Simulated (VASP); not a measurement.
**What goes wrong when Co2Ge is relaxed with a bad input**

Aim: see how common mistakes in a VASP relaxation show up, on Co2Ge. The starting structure is a computed structure from the Materials Project. The first relaxation on each setting starts from this cell expanded by 3 % in volume.

Main program and level: VASP 6.6.1; Kohn-Sham DFT with plane waves and PAW; PBEsol.

## Step 1: Set-up

It takes space group P6_3/mmc (No. 194, hexagonal). The conventional cell has a = 4.005 Å, b = 4.005 Å, c = 5.015 Å, α = 90.00°, β = 90.00°, γ = 120.00°. Nearest to Ge lie 11 Co at 2.31 to 2.63 Å. Co has 5 Ge at 2.31 to 2.51 Å and 6 Co at 2.63 Å nearest. Co has 8 Co at 2.51 to 2.63 Å and 6 Ge at 2.63 Å nearest. Farther neighbours are not listed.

Coordinates:

```cif
data_structure
_symmetry_space_group_name_H-M 'P 1'
_symmetry_Int_Tables_number 1
_cell_length_a 4.0053
_cell_length_b 4.0053
_cell_length_c 5.0150
_cell_angle_alpha 90.000
_cell_angle_beta 90.000
_cell_angle_gamma 120.000
_cell_volume 69.67
loop_
_atom_site_label
_atom_site_type_symbol
_atom_site_fract_x
_atom_site_fract_y
_atom_site_fract_z
_atom_site_occupancy
Ge1 Ge 0.66667 0.33333 0.75000 1
Ge2 Ge 0.33333 0.66667 0.25000 1
Co3 Co 0.33333 0.66667 0.75000 1
Co4 Co 0.00000 0.00000 0.00000 1
Co5 Co 0.00000 0.00000 0.50000 1
Co6 Co 0.66667 0.33333 0.25000 1
```

## Step 2: Reference relaxation

This run starts from the cell of an earlier relaxation, which isn't shown; the restart sets up the plane waves anew.

Input file INCAR:

```
SYSTEM = Co2Ge
PREC = Accurate
ENCUT = 450
EDIFF = 1E-06
NELM = 100
ISMEAR = 1
SIGMA = 0.15
LREAL = .FALSE.
ALGO = Normal
GGA = PS
NBANDS = 47
ISPIN = 2
MAGMOM = 0 0 2 2 2 2
LASPH = .TRUE.
LMAXMIX = 4
LORBIT = 11
LWAVE = .FALSE.
LCHARG = .FALSE.
KPAR = 8
IBRION = 2
NSW = 50
ISIF = 3
EDIFFG = -0.006
```

Input file POSCAR:

```
Co2Ge
1.0
    3.9470045158      0.0000000000      0.0000000000
   -1.9735022580      3.4182061796      0.0000000000
    0.0000000000      0.0000000000      4.9292462949
Ge Co
2 4
Direct
    0.6666666667      0.3333333333      0.7500000000
    0.3333333333      0.6666666667      0.2500000000
    0.3333333333      0.6666666667      0.7500000000
    0.0000000000      0.0000000000      0.0000000000
    0.0000000000      0.0000000000      0.5000000000
    0.6666666667      0.3333333333      0.2500000000
```

Input file KPOINTS:

```
Automatic mesh
0
Gamma
9 9 6
0 0 0
```

PAW data sets: Ge_d and Co (PBE family, release 64).

The run is started by

```
mpirun -np 8 vasp_std
```

The program printed:

```text
[banner, memory and clock lines left out]
running    8 mpi-ranks, on    1 nodes
 distrk:  each k-point on    1 cores,    8 groups
 distr:  one band on    1 cores,    1 groups

 POSCAR found type information on POSCAR GeCo
 POSCAR found :  2 types and       6 ions
|                                                                             |
|           W    W    AA    RRRRR   N    N  II  N    N   GGGG   !!!           |
|           W    W   A  A   R    R  NN   N  II  NN   N  G    G  !!!           |
|           W    W  A    A  R    R  N N  N  II  N N  N  G       !!!           |
|           W WW W  AAAAAA  RRRRR   N  N N  II  N  N N  G  GGG   !            |
|           WW  WW  A    A  R   R   N   NN  II  N   NN  G    G                |
|           W    W  A    A  R    R  N    N  II  N    N   GGGG   !!!           |
|                                                                             |
|     For optimal performance we recommend to set                             |
|       NCORE = 2 up to number-of-cores-per-socket                            |
|     NCORE specifies how many cores store one orbital (NPAR=cpu/NCORE).      |
|     This setting can greatly improve the performance of VASP for DFT.       |
|     The default, NCORE=1 might be grossly inefficient on modern             |
|     multi-core architectures or massively parallel machines. Do your        |
|     Unfortunately you need to use the default for GW and RPA                |
|     calculations (for HF NCORE is supported but not extensively tested      |
|     yet).                                                                   |
|                                                                             |

|                                                                             |
|               ----> ADVICE to this user running VASP <----                  |
|                                                                             |
|     You enforced a specific xc type in the INCAR file but a different       |
|     [... a line on the potential file left out ...]
|     I HOPE YOU KNOW WHAT YOU ARE DOING!                                     |
|                                                                             |

 LDA part: xc-table for (Slater+PW92), standard interpolation
 POSCAR, INCAR and KPOINTS ok, starting setup
 FFT: planning ... GRIDC
 FFT: planning ... GRID_SOFT
 FFT: planning ... GRID
 WAVECAR not read
 entering main loop
       N       E                     dE             d eps       ncg     rms          rms(c)
DAV:   1     0.542582957471E+03    0.54258E+03   -0.23869E+04 11095   0.303E+03
DAV:   2     0.486543335829E+02   -0.49393E+03   -0.45723E+03  9031   0.622E+02
DAV:   3    -0.410524568657E+02   -0.89707E+02   -0.85169E+02  9248   0.188E+02
DAV:   4    -0.459638952755E+02   -0.49114E+01   -0.48904E+01 10154   0.524E+01
DAV:   5    -0.460802247610E+02   -0.11633E+00   -0.11631E+00 11805   0.755E+00    0.252E+01
DAV:   6    -0.534868480765E+02   -0.74066E+01   -0.73273E+01 11913   0.968E+01    0.391E+01
DAV:   7    -0.468506881819E+02    0.66362E+01   -0.35455E+01 10012   0.959E+01    0.243E+01
DAV:   8    -0.419025119650E+02    0.49482E+01   -0.11048E+01 10499   0.563E+01    0.900E+00
DAV:   9    -0.418234360721E+02    0.79076E-01   -0.29397E+00 11120   0.211E+01    0.375E+00
DAV:  10    -0.418363123919E+02   -0.12876E-01   -0.64366E-01 10590   0.102E+01    0.304E+00
DAV:  11    -0.418051997057E+02    0.31113E-01   -0.11010E-01 11256   0.536E+00    0.112E+00
DAV:  12    -0.418138247753E+02   -0.86251E-02   -0.26810E-02 10670   0.139E+00    0.638E-01
DAV:  13    -0.418174725829E+02   -0.36478E-02   -0.57142E-03 13114   0.937E-01    0.408E-01
DAV:  14    -0.418191971334E+02   -0.17246E-02   -0.25807E-03 13699   0.471E-01    0.209E-01
DAV:  15    -0.418199267976E+02   -0.72966E-03   -0.98321E-04 12309   0.310E-01    0.131E-01
DAV:  16    -0.418202663564E+02   -0.33956E-03   -0.49808E-04 11241   0.210E-01    0.891E-02
DAV:  17    -0.418204696051E+02   -0.20325E-03   -0.32071E-04 10866   0.168E-01    0.578E-02
DAV:  18    -0.418205749513E+02   -0.10535E-03   -0.32908E-04 10822   0.197E-01    0.375E-02
DAV:  19    -0.418206040079E+02   -0.29057E-04   -0.97964E-05 10615   0.103E-01    0.267E-02
DAV:  20    -0.418206099702E+02   -0.59623E-05   -0.25163E-05 10785   0.457E-02    0.154E-02
DAV:  21    -0.418206104008E+02   -0.43051E-06   -0.58766E-06  9251   0.181E-02
   1 F= -.41820610E+02 E0= -.41820844E+02  d E =-.418206E+02  mag=     0.0009
[...]
2 F= -.41820575E+02 E0= -.41820798E+02  d E =0.356063E-04  mag=     0.0003
[...]
3 F= -.41820620E+02 E0= -.41820848E+02  d E =-.985412E-05  mag=     0.0001
[...]
4 F= -.41820625E+02 E0= -.41820857E+02  d E =-.142026E-04  mag=     0.0001
 curvature:  -0.15 expect dE=-0.485E-05 dE for cont linesearch -0.482E-05
 ZBRENT: interpolating
 opt :   0.4083  next Energy=   -41.820627 (dE=-0.170E-04)
 bond charge predicted
       N       E                     dE             d eps       ncg     rms          rms(c)
DAV:   1    -0.418206421077E+02   -0.16698E-04   -0.20977E-04 10712   0.181E-01    0.329E-02
DAV:   2    -0.418206362318E+02    0.58760E-05   -0.71745E-05 10100   0.112E-01    0.261E-02
DAV:   3    -0.418206435425E+02   -0.73108E-05   -0.42399E-05  9726   0.129E-01    0.543E-02
DAV:   4    -0.418206254651E+02    0.18077E-04   -0.21463E-05  9322   0.993E-02    0.913E-03
DAV:   5    -0.418206243900E+02    0.10750E-05   -0.26044E-06  7344   0.177E-02    0.277E-03
DAV:   6    -0.418206243480E+02    0.42031E-07   -0.26851E-07  4612   0.638E-03
   5 F= -.41820624E+02 E0= -.41820855E+02  d E =-.139472E-04  mag=     0.0000
 curvature:  -0.09 expect dE=-0.132E-05 dE for cont linesearch -0.115E-05
 trial: gam= 0.00000 g(F)=  0.233E-45 g(S)=  0.148E-04 ort =-0.363E-04 (trialstep = 0.882E+00)
 search vector abs. value=  0.148E-04
 reached required accuracy - stopping structural energy minimisation
```

Run time: 1.9 min. Hardware: 8 MPI ranks of Intel Xeon Platinum 8375C at 2.90GHz (Ice Lake), shared host; peak memory 2.7 GiB.

The logs omit lines about the potential files and the build; timing stands in the text.

OUTCAR, selected parts (step 2):

```text
ion  position               nearest neighbor table
   1  0.667  0.333  0.750-   3 2.28   3 2.28   3 2.28   6 2.46   6 2.46   5 2.59   4 2.59   4 2.59
                             5 2.59   4 2.59   5 2.59
   2  0.333  0.667  0.250-   6 2.28   6 2.28   6 2.28   3 2.46   3 2.46   5 2.59   4 2.59   5 2.59
                             4 2.59   5 2.59   4 2.59
   3  0.333  0.667  0.750-   1 2.28   1 2.28   1 2.28   2 2.46   2 2.46   4 2.59   5 2.59   5 2.59
                             4 2.59   5 2.59   4 2.59
   4  0.000  0.000  0.000-   5 2.46   5 2.46   3 2.59   1 2.59   6 2.59   2 2.59   1 2.59   6 2.59
                             2 2.59   3 2.59   1 2.59   6 2.59   2 2.59   3 2.59
   5  0.000  0.000  0.500-   4 2.46   4 2.46   3 2.59   1 2.59   6 2.59   2 2.59   1 2.59   6 2.59
                             2 2.59   3 2.59   1 2.59   6 2.59   2 2.59   3 2.59
   6  0.667  0.333  0.250-   2 2.28   2 2.28   2 2.28   1 2.46   1 2.46   4 2.59   5 2.59   4 2.59
                             5 2.59   4 2.59   5 2.59

  LATTYP: Found a hexagonal cell.
 ALAT       =     3.9470045158
 C/A-ratio  =     1.2488575260

 Subroutine GETGRP returns: Found 24 space group operations
 (whereof 12 operations were pure point group operations)

The static configuration has the point symmetry D_3d.
 The point group associated with its full space group is D_6h.

 Found     48 irreducible k-points:

   k-points           NKPTS =     48   k-points in BZ     NKDIM =     48   number of bands    NBANDS=     47

   dimension x,y,z NGX =    28 NGY =   28 NGZ =   36
   dimension x,y,z NGXF=    56 NGYF=   56 NGZF=   72

   ENCUT  =  450.0 eV  33.07 Ry    5.75 a.u.   6.83  6.83  8.53*2*pi/ulx,y,z

   NELECT =      64.0000    total number of electrons

 k-points in reciprocal lattice and weights: Automatic mesh
   0.00000000  0.00000000  0.00000000       0.002
   0.11111111  0.00000000  0.00000000       0.012
   0.22222222  0.00000000  0.00000000       0.012
   0.33333333  0.00000000  0.00000000       0.012
   0.44444444  0.00000000  0.00000000       0.012
   0.11111111  0.11111111  0.00000000       0.012
   0.22222222  0.11111111  0.00000000       0.025
   0.33333333  0.11111111  0.00000000       0.025
   0.44444444  0.11111111  0.00000000       0.012
[...]
0.33333333  0.22222222  0.50000000       0.025
   0.33333333  0.33333333  0.50000000       0.004

 average (electrostatic) potential at core
       1 -67.8833       2 -67.8833       3 -77.1234       4 -77.0741       5 -77.0741
       6 -77.1234

 E-fermi :  10.8473

 spin component 1
 k-point     1 :       0.0000    0.0000    0.0000
  band No.  band energies     occupation
    ...
     26      10.3773      1.00004
     27      10.3773      1.00004
     28      10.4634      1.00089
     29      10.4634      1.00089
     30      10.7049      1.01900
     31      11.1555     -0.00668
     32      11.1555     -0.00668
     33      11.8757     -0.00000
     34      13.8801      0.00000
     35      14.4329      0.00000
    ...

 k-point     2 :       0.1111    0.0000    0.0000
  band No.  band energies     occupation
    ...
     26      10.3521      1.00002
     27      10.3560      1.00002
     28      10.3611      1.00002
     29      10.3794      1.00005
     30      10.7532      0.93171
     31      11.0866     -0.02328
     32      11.1340     -0.01054
     33      11.8105     -0.00000
     34      12.9182     -0.00000
     35      13.2809     -0.00000
    ...

 k-point     3 :       0.2222    0.0000    0.0000
  band No.  band energies     occupation
    ...
     26      10.0678      1.00000
     27      10.2336      1.00000
     28      10.2770      1.00000
     29      10.3606      1.00002
     30      10.7242      0.99511
     31      10.9289      0.10665
     32      11.0954     -0.02060
     33      11.6128     -0.00000
     34      11.6500     -0.00000
     35      12.0562     -0.00000
    ...

 k-point     4 :       0.3333    0.0000    0.0000
  band No.  band energies     occupation
    ...
     28      10.2104      1.00000
     29      10.3041      1.00000
     30      10.5320      1.00568
     31      10.8102      0.70243
     32      10.8161      0.67185
     33      11.0773     -0.02613
     34      11.0782     -0.02586
     35      11.4259     -0.00000
     36      13.0949     -0.00000
     37      13.8372     -0.00000
    ...

 k-point     5 :       0.4444    0.0000    0.0000
  band No.  band energies     occupation
    ...
     29      10.2788      1.00000
     30      10.3164      1.00000
     31      10.4714      1.00113
     32      10.5521      1.00886
     33      10.7225      0.99779
     34      11.0796     -0.02542
     35      11.2223     -0.00116
     36      12.6870     -0.00000
     37      13.5835     -0.00000
     38      15.0903      0.00000
    ...

 k-point     6 :       0.1111    0.1111    0.0000
  band No.  band energies     occupation
    ...
     26      10.1868      1.00000
     27      10.2536      1.00000
     28      10.3167      1.00000
     29      10.3582      1.00002
     30      10.7473      0.94764
     31      10.9650      0.01390
     32      11.1044     -0.01794
     33      11.7130     -0.00000
     34      12.0948     -0.00000
     35      12.1079     -0.00000
    ...

  Total        0.0285786      0.0285786      0.0142248     -0.0000000      0.0000000      0.0000000
  in kB        0.6889427      0.6889427      0.3429170     -0.0000000      0.0000000      0.0000000
  external PRESSURE =       0.5736008 kB  Pullay stress =       0.0000000 kB

  energy-cutoff  :      450.00
  volume of cell :       66.46
      direct lattice vectors                 reciprocal lattice vectors
     3.946220169  0.000000000  0.000000000     0.253407047  0.146304627 -0.000000000
    -1.973110084  3.417526915  0.000000000    -0.000000000  0.292609254 -0.000000000
     0.000000000  0.000000000  4.928049425    -0.000000000 -0.000000000  0.202920043

 POSITION                                       TOTAL-FORCE (eV/Angst)
 -----------------------------------------------------------------------------------
      1.97311      1.13918      3.69604         0.000000     -0.000000     -0.000000
     -0.00000      2.27835      1.23201        -0.000000      0.000000      0.000000
     -0.00000      2.27835      3.69604        -0.000000     -0.000000      0.000000
      0.00000      0.00000      0.00000        -0.000000     -0.000000      0.000000
      0.00000      0.00000      2.46402        -0.000000     -0.000000      0.000000
      1.97311      1.13918      1.23201        -0.000000     -0.000000      0.000000
 -----------------------------------------------------------------------------------
    total drift:                               -0.000000      0.000000      0.000000

  FREE ENERGIE OF THE ION-ELECTRON SYSTEM (eV)
  ---------------------------------------------------
  free  energy   TOTEN  =       -41.8206243480 eV

  energy  without entropy=      -41.8213152676  energy(sigma->0) =      -41.82085465

 reached required accuracy - stopping structural energy minimisation

 total charge
# of ion       s       p       d       tot
------------------------------------------
    1        1.090   1.336  10.162  12.587
    2        1.090   1.336  10.162  12.587
    3        0.457   0.554   7.562   8.573
    4        0.402   0.508   7.426   8.336
    5        0.402   0.508   7.426   8.336
    6        0.457   0.554   7.562   8.573
--------------------------------------------------
tot          3.898   4.795  50.299  58.992

 magnetization (x)
# of ion       s       p       d       tot
------------------------------------------
    1       -0.000  -0.000  -0.000  -0.000
    2       -0.000  -0.000  -0.000  -0.000
    3       -0.000   0.000   0.000   0.000
    4       -0.000  -0.000   0.000   0.000
    5       -0.000  -0.000   0.000   0.000
    6       -0.000   0.000   0.000   0.000
--------------------------------------------------
tot         -0.000  -0.000   0.000   0.000

[... 6 further parts left out ...]
```

CONTCAR:

```
Co2Ge
   1.00000000000000
     3.9462201685558731    0.0000000000000229    0.0000000000000000
    -1.9731100843778970    3.4175269149611474    0.0000000000000000
     0.0000000000000000    0.0000000000000000    4.9280494246968969
  Ge              Co
     2     4
Direct
     0.6666666667000030    0.3333333332999970    0.7500000000000000
     0.3333333332999970    0.6666666667000030    0.2500000000000000
     0.3333333332999970    0.6666666667000030    0.7500000000000000
     0.0000000000000000    0.0000000000000000    0.0000000000000000
     0.0000000000000000    0.0000000000000000    0.5000000000000000
     0.6666666667000030    0.3333333332999970    0.2500000000000000
```

The moments of the start collapse, so the state is non-magnetic; other starts or orders were not tried. The PAW data sets were made with PBE, which is usual practice but a small mismatch for other functionals. The run keeps the 24 symmetry operations of its start, so it cannot find a distortion of lower symmetry.

The reference relaxation ends at 11.077 Å³ an atom.

## Step 3: Relaxation with a cutoff far too low

A slip made on purpose: a cutoff far too low. Against step 2 the input has PREC = Normal and ENCUT = 170 (also changed: NELM).

INCAR: that of step 2 with these lines changed.

```diff
@@ -1,6 +1,6 @@
 SYSTEM = Co2Ge
-PREC = Accurate
-ENCUT = 450
+PREC = Normal
+ENCUT = 170
 EDIFF = 1E-06
-NELM = 100
+NELM = 60
 ISMEAR = 1
```

POSCAR: that of step 2 with these lines changed.

```diff
@@ -2,5 +2,5 @@
 1.0
-    3.9470045158      0.0000000000      0.0000000000
-   -1.9735022580      3.4182061796      0.0000000000
-    0.0000000000      0.0000000000      4.9292462949
+    4.0449387165      0.0000000000      0.0000000000
+   -2.0224693583      3.5030196853      0.0000000000
+    0.0000000000      0.0000000000      5.0647061799
 Ge Co
```

KPOINTS is that of step 2.

The run is started by

```
mpirun -np 8 vasp_std
```

The program printed:

```text
[banner, memory and clock lines left out]
running    8 mpi-ranks, on    1 nodes
[...]
[... a notice as in an earlier step ...]

 [... a notice as in an earlier step ...]

 LDA part: xc-table for (Slater+PW92), standard interpolation
 POSCAR, INCAR and KPOINTS ok, starting setup
[...]
entering main loop
       N       E                     dE             d eps       ncg     rms          rms(c)
DAV:   1     0.294752611710E+03    0.29475E+03   -0.14832E+04  9689   0.934E+02
DAV:   2    -0.496357684652E+01   -0.29972E+03   -0.27602E+03  9143   0.266E+02
DAV:   3    -0.288720330566E+02   -0.23908E+02   -0.23383E+02  9872   0.685E+01
DAV:   4    -0.291242484491E+02   -0.25222E+00   -0.25199E+00  9759   0.761E+00
[...]
DAV:  22    -0.166801081467E+02   -0.32856E-04   -0.29673E-05  8676   0.226E-02    0.408E-02
DAV:  23    -0.166801101109E+02   -0.19642E-05   -0.72267E-06  8585   0.235E-02    0.398E-02
DAV:  24    -0.166801105165E+02   -0.40559E-06   -0.67242E-07  4723   0.584E-03
[...]
|     E        R   R    R   R    O     O  R   R                               |
|     E        R    R   R    R   O     O  R    R      ###     ###     ###     |
|     EEEEEEE  R     R  R     R  OOOOOOO  R     R     ###     ###     ###     |
|                                                                             |
|     Orbital orthonormalization failed in the inversion of matrix            |
|     LAPACK: Routine ZPOTRF failed! kpoint: 1 spin: 1                        |
|                                                                             |
|     Possible solutions for this issue are:                                  |
|     - Please check whether the atoms are too close to each other.           |
|     - Decreasing POTIM might help during relaxations or MDs.                |
|     - Deleting CHGCAR or WAVECAR if incompatible with the structure.        |
|     - Try calculating without symmetrizing (ISYM = 0 or ISYM = -1).         |
|     - As last resort: using a different PAW for some of the atoms.          |
|                                                                             |
|       ---->  I REFUSE TO CONTINUE WITH THIS SICK JOB ... BYE!!! <----       |
|                                                                             |

1
1
1
1
1
1
1
1
```

Elapsed: 25 s, on 8 MPI ranks.

VASP stopped with this message: “Orbital orthonormalization failed in the inversion of matrix LAPACK: Routine ZPOTRF failed! kpoint: 1 spin: 1”.

(Continued in part 2 of 2.)

[Lines on the potential files, build, host, timing and source positions are cut from VASP's logs without a mark.]

[Logs are printed without paths, hosts, clocks, repeated set-up lines and the standing remarks that a program may print on its own settings, such as how far it seeks lower states.]

[Hosts, paths, dates, database ids (printed as entryN), source tags and the programs' standing remarks are cut or masked in the printed files.]
